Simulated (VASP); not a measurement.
# VSi15C16 (a cell with a defect) in VASP: further runs, part 2 of 3

VASP 6.6.1. The steps go on from the part before.

**4. Single point, r2SCAN, collinear spin, ferromagnetic start**

Contents of POSCAR:

```
VSi15C16
1.0
   -4.3797049987      4.3797049987     -4.3797049987
    4.3797049987      4.3797049987      4.3797049987
    4.3797049987     -4.3797049987     -4.3797049987
Si V C
15 1 16
Direct
   -0.0010441912     -0.0024678537      0.7500774210
    0.0013566763      0.2493613050      0.5031903073
    0.0013761737      0.5011900443      0.2513480659
   -0.0010343042      0.7480972852     -0.0004738099
    0.2507708527     -0.0000934523      0.5031836931
    0.2507781732      0.5011770679      0.0019231052
    0.2508103199      0.7493670741      0.7513630472
    0.5026295572     -0.0000647361      0.2513443118
    0.5026250731      0.2493579430      0.0019306781
    0.5002344201      0.4988088116      0.7526393130
    0.5002200236      0.7506285863      0.5007828689
    0.7495489307     -0.0024610967     -0.0004807712
    0.7507713088      0.2493566561      0.7513376557
    0.7520675302      0.4987992590      0.5007831817
    0.7507987560      0.7493634278      0.2513557819
    0.2508072441      0.2493480023      0.2513868516
   -0.0140983063     -0.0155441092     -0.0135574754
   -0.0003368813      0.2493646829      0.7524906445
    0.0030631225      0.5004825865      0.5024708659
   -0.0003369179      0.7504852821      0.2513412106
    0.2508057420     -0.0017485905      0.7525105891
    0.2507903154      0.2493612962      0.5162913759
    0.2507950079      0.5142602246      0.2513589178
    0.2507997039      0.7505006458      0.0002480627
    0.5018845958      0.0016065321      0.5024483935
    0.5157237884      0.2493711708      0.2513644244
    0.5018929026      0.5004648083      0.0036103988
    0.4985527308      0.7482238177      0.7502208631
    0.7519395846     -0.0017503931      0.2513443348
    0.7519371119      0.2493620003      0.0002423530
    0.7496498774      0.4971215271      0.7502164960
    0.7496460346      0.7482183188      0.4990910702
```

Contents of INCAR.step1:

```
SYSTEM = VSi15C16
ALGO = Normal
EDIFF = 1E-5
ENCUT = 580
GGA = PE
GGA_COMPAT = .FALSE.
ISMEAR = -1
ISPIN = 2
LASPH = .TRUE.
LCHARG = .FALSE.
LMAXMIX = 4
LREAL = Auto
LWAVE = .TRUE.
MAGMOM = 0.01 0.01 0.01 0.01 0.01 0.01 0 0.01 0.01 0.01 0.01 0.01 0 0.01 0 1.5 -0.03 0 0 0 0 -0.03 -0.03 0 0 -0.03 0 0 0 0 0 0
NBANDS = 94
NELECT = 138.0
NELM = 200
NUPDOWN = 2.0
PREC = Accurate
SIGMA = 0.01
```

Contents of INCAR.step2:

```
SYSTEM = VSi15C16
ALGO = Normal
EDIFF = 1E-6
ENCUT = 580
GGA_COMPAT = .FALSE.
ISIF = 2
ISMEAR = -1
ISPIN = 2
ISTART = 1
LASPH = .TRUE.
LCHARG = .FALSE.
LMAXMIX = 4
LMIXTAU = .TRUE.
LORBIT = 11
LREAL = Auto
LWAVE = .FALSE.
MAGMOM = 0.01 0.01 0.01 0.01 0.01 0.01 0 0.01 0.01 0.01 0.01 0.01 0 0.01 0 1.5 -0.03 0 0 0 0 -0.03 -0.03 0 0 -0.03 0 0 0 0 0 0
METAGGA = R2SCAN
NBANDS = 94
NELECT = 138.0
NELM = 200
NUPDOWN = 2.0
PREC = Accurate
SIGMA = 0.01
```

Contents of KPOINTS:

```
Automatic mesh
0
Gamma
  1 1 1
  0.25 0.25 0.25
```

Run with:

```bash
cat potpaw_PBE.64/Si/POTCAR potpaw_PBE.64/V_sv/POTCAR potpaw_PBE.64/C/POTCAR > POTCAR
cp INCAR.step1 INCAR
mpirun -np 1 vasp_std > vasp.out
cp INCAR.step2 INCAR
mpirun -np 1 vasp_std > vasp.out
```

Wall time 18 min (1 thread of Intel Xeon 8259CL, shared host); peak memory 0.78 GiB.

The run converged. Its results:

```yaml
Free_energy: -301.8559 eV
Largest_force: 0.296 eV/Å
Net_moment: 2.00 μB per cell
Site_moments: Si +0.01, +0.00 (each value once); V +1.71; C -0.03, -0.00 (each value once) μB
Valence_electrons_inside_the_program's_atomic_spheres: Si 1.69, 1.70 (each value once); V 11.81; C 2.58, 2.56 (each value once)
```

Forces in eV/Å, atoms in the order of the input:
```
Si   0.042 -0.079 -0.044
Si  -0.042  0.041 -0.081
Si  -0.043  0.074 -0.038
Si   0.044  0.047  0.081
Si   0.081  0.044  0.041
Si   0.076 -0.040 -0.039
Si   0.001  0.000  0.004
Si   0.042  0.078  0.041
Si   0.040 -0.040 -0.081
Si  -0.043 -0.082  0.041
Si  -0.049 -0.042  0.080
Si  -0.079  0.041 -0.043
Si   0.002  0.002  0.003
Si  -0.079 -0.042  0.039
Si   0.001  0.000  0.005
V    0.000 -0.001 -0.006
C   -0.169 -0.171  0.170
C    0.004 -0.005  0.031
C    0.032  0.004 -0.004
C    0.003 -0.030  0.003
C   -0.032 -0.005 -0.003
C    0.171 -0.171 -0.170
C    0.169  0.170  0.169
C   -0.032  0.002  0.005
C    0.004  0.005 -0.033
C   -0.170  0.169 -0.170
C    0.005  0.033 -0.005
C    0.033 -0.002  0.005
C   -0.004 -0.032 -0.005
C   -0.004  0.005  0.033
C   -0.006 -0.004 -0.033
C   -0.001  0.034  0.003
```

Caveat: the k points lie up to 1.01 Å⁻¹ apart, too coarse for converged energies, forces and pressures; the cell carries a net charge on a neutralising background, which shifts energy and pressure; the cell is charged against a uniform background, so pressure and absolute levels hang on convention; the PAW data sets were made with another functional, which shifts forces and pressure a little; the total moment is fixed, so each spin has its own Fermi level and the state may be an excited one.

**5. Single point, r2SCAN, collinear spin, ferromagnetic start**

Contents of POSCAR:

```
VSi15C16
1.0
   -4.3797049987      4.3797049987     -4.3797049987
    4.3797049987      4.3797049987      4.3797049987
    4.3797049987     -4.3797049987     -4.3797049987
Si V C
15 1 16
Direct
   -0.0014153219     -0.0002661353      0.7472531113
   -0.0025841838      0.2504488676      0.5007548629
   -0.0025584353      0.5012660318      0.2499267266
   -0.0014217523      0.7477595965     -0.0007895380
    0.2494018036      0.0001260036      0.4998432313
    0.2494006211      0.5003569535     -0.0003771563
    0.2493963720      0.7504930385      0.7499707131
    0.5002228987     -0.0014088911      0.2500374651
    0.5002245671      0.2505592358     -0.0019371694
    0.5013753868      0.5024225061      0.7527255189
    0.5013674082      0.7532362224      0.5018927236
    0.7491865940      0.0006369910      0.0001144242
    0.7493980921      0.2505014867      0.7499818358
    0.7496301762      0.5008576476      0.5003393275
    0.7494026395      0.7505006759      0.2499811423
    0.2494003496      0.2504812423      0.2500098976
   -0.0090798770     -0.0101667434     -0.0106693102
   -0.0013920095      0.2505977782      0.7508942658
   -0.0006110255      0.5010918947      0.5005700765
   -0.0013932817      0.7513949506      0.2500787128
    0.2494055293     -0.0000946189      0.7493768890
    0.2493767444      0.2526645411      0.5106227244
    0.2494224114      0.5111399680      0.2521665505
    0.2494003066      0.7498921501     -0.0006154638
    0.5002013735      0.0022120057      0.5008797980
    0.5078862269      0.2483421012      0.2477915277
    0.5001959964      0.5013992842      0.0016723070
    0.4994044376      0.7511066446      0.7505853277
    0.7501928560     -0.0003982038      0.2498771284
    0.7502175973      0.2504019488     -0.0009170485
    0.7485850960      0.4987909627      0.7490646885
    0.7486030614      0.7496048085      0.4982917520
```

Contents of INCAR.step1:

```
SYSTEM = VSi15C16
ALGO = Normal
EDIFF = 1E-5
ENCUT = 580
GGA = PE
GGA_COMPAT = .FALSE.
ISMEAR = -1
ISPIN = 2
LASPH = .TRUE.
LCHARG = .FALSE.
LMAXMIX = 4
LREAL = Auto
LWAVE = .TRUE.
MAGMOM = 0.01 0.01 0.01 0.01 0 0 0 0.01 0.01 0.01 0.01 0 0 0 0 0.83 -0.02 0 0 0 0 -0.02 -0.02 0 0 -0.02 0 0 0 0 0 0
NBANDS = 94
NELM = 200
NUPDOWN = 1.0
PREC = Accurate
SIGMA = 0.01
```

Contents of INCAR.step2:

```
SYSTEM = VSi15C16
ALGO = Normal
EDIFF = 1E-6
ENCUT = 580
GGA_COMPAT = .FALSE.
ISIF = 2
ISMEAR = -1
ISPIN = 2
ISTART = 1
LASPH = .TRUE.
LCHARG = .FALSE.
LMAXMIX = 4
LMIXTAU = .TRUE.
LORBIT = 11
LREAL = Auto
LWAVE = .FALSE.
MAGMOM = 0.01 0.01 0.01 0.01 0 0 0 0.01 0.01 0.01 0.01 0 0 0 0 0.83 -0.02 0 0 0 0 -0.02 -0.02 0 0 -0.02 0 0 0 0 0 0
METAGGA = R2SCAN
NBANDS = 94
NELM = 200
NUPDOWN = 1.0
PREC = Accurate
SIGMA = 0.01
```

KPOINTS is that of step 4.

Run with:

```bash
cat potpaw_PBE.64/Si/POTCAR potpaw_PBE.64/V_sv/POTCAR potpaw_PBE.64/C/POTCAR > POTCAR
cp INCAR.step1 INCAR
mpirun -np 1 vasp_std > vasp.out
cp INCAR.step2 INCAR
mpirun -np 1 vasp_std > vasp.out
```

It took 20 min on 1 thread of Intel Xeon 8259CL, shared host; peak memory 0.76 GiB.

Results (log left out):

| Item | Value |
| --- | --- |
| Free energy | -311.1923 eV |
| Pressure | -1.0 GPa |
| Largest force | 0.158 eV/Å |
| Net moment | 1.00 μB per cell |
| Site moments | Si +0.01, -0.00, +0.00 (each value once); V +0.94; C -0.02, -0.00 (each value once) μB |
| Valence electrons inside the program's atomic spheres | Si 1.68, 1.67 (each value once); V 11.78; C 2.55, 2.56 (each value once) |

Forces on the atoms (eV/Å):
```
Si   0.006 -0.041 -0.025
Si  -0.006  0.024 -0.039
Si  -0.004  0.040 -0.024
Si   0.006  0.027  0.042
Si   0.026  0.003 -0.001
Si   0.026 -0.002 -0.006
Si  -0.002  0.000 -0.005
Si   0.008  0.043  0.031
Si   0.004 -0.025 -0.040
Si  -0.006 -0.042  0.029
Si  -0.003 -0.024  0.040
Si  -0.029  0.001 -0.002
Si  -0.004  0.001 -0.004
Si  -0.030 -0.002  0.001
Si  -0.003  0.000 -0.004
V    0.001  0.002  0.006
C   -0.102 -0.082  0.084
C   -0.007 -0.004  0.012
C    0.000 -0.003  0.002
C   -0.007 -0.010  0.005
C    0.001  0.002  0.002
C    0.104 -0.083 -0.085
C    0.104  0.082  0.085
C    0.001 -0.003 -0.003
C   -0.008  0.003 -0.009
C   -0.101  0.079 -0.083
C   -0.008  0.010 -0.005
C   -0.002  0.003 -0.003
C    0.009 -0.009 -0.004
C    0.010  0.002  0.011
C    0.009 -0.003 -0.012
C    0.007  0.010  0.004
```

Stress tensor (GPa, compression positive):
```
-0.28  0.00 -0.01
 0.00 -1.37  0.00
-0.01  0.00 -1.38
```

Caveat: the k points lie up to 1.01 Å⁻¹ apart, too coarse for converged energies, forces and pressures; the PAW data sets were made with another functional, which shifts forces and pressure a little; the total moment is fixed, so each spin has its own Fermi level and the state may be an excited one.

[end of part 2 of 3]
